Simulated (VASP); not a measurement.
Wanted: the native input for a VASP 6.6.1 run.

* Task: core levels
* Functional: LDA
* Potentials or basis: VASP PAW LDA potentials, release 64 (Sn_d, Au)
* Cutoff: 520 eV
* k mesh: 5 × 5 × 4
* Occupations: methfessel-paxton, width 0.1 eV
* Spin: no spin polarisation
* Further INCAR settings: ALGO = Normal; EDIFF = 1e-06

The structure of SnAu lies in POSCAR:

```
SnAu
1.0
   -2.1570000000      3.7360335920      5.5120000000
    4.3140000000      0.0000000000      5.5120000000
    4.3140000000      7.4720671840      0.0000000000
Sn Au
8 8
Direct
    0.2916666667      0.9583333333      0.1875000000
    0.2916666667      0.9583333333      0.6875000000
    0.7916666667      0.4583333333      0.4375000000
    0.7916666667      0.4583333333      0.9375000000
    0.2083333333      0.5416666667      0.0625000000
    0.2083333333      0.5416666667      0.5625000000
    0.7083333333      0.0416666667      0.3125000000
    0.7083333333      0.0416666667      0.8125000000
    0.0000000000      0.0000000000      0.0000000000
    0.0000000000      0.0000000000      0.5000000000
    0.5000000000      0.5000000000      0.2500000000
    0.5000000000      0.5000000000      0.7500000000
    0.2500000000      0.2500000000      0.8750000000
    0.2500000000      0.2500000000      0.3750000000
    0.7500000000      0.7500000000      0.1250000000
    0.7500000000      0.7500000000      0.6250000000
```

The input as run:

INCAR

```
SYSTEM = SnAu
PREC = Accurate ; ENCUT = 520
EDIFF = 1E-6 ; ISMEAR = 1
SIGMA = 0.1 ; LREAL = .FALSE.
LASPH = .TRUE. ; NELM = 80
ALGO = Normal ; ISIF = 2
LWAVE = .FALSE. ; LCHARG = .FALSE.
GGA = CA ; ICORELEVEL = 1
KPAR = 4
```

KPOINTS

```
Automatic mesh
0
G
  5 5 4
  0 0 0
```

Potentials or basis: VASP PAW LDA potentials, release 64 (Sn_d, Au).

The run is started by

```bash
$ cat potpaw_LDA.64/Sn_d/POTCAR potpaw_LDA.64/Au/POTCAR > POTCAR
$ mpirun -np 4 vasp_std > vasp.out
```

It gave:

The pressure is -0.9 GPa and the largest force is 0.013 eV/Å. The band gap on the k mesh is none (metal or under the smearing width).

It took 5.7 min on 4 MPI ranks on AMD EPYC 9R45 (Zen 5) (shared host), peak memory 0.95 GiB a rank.
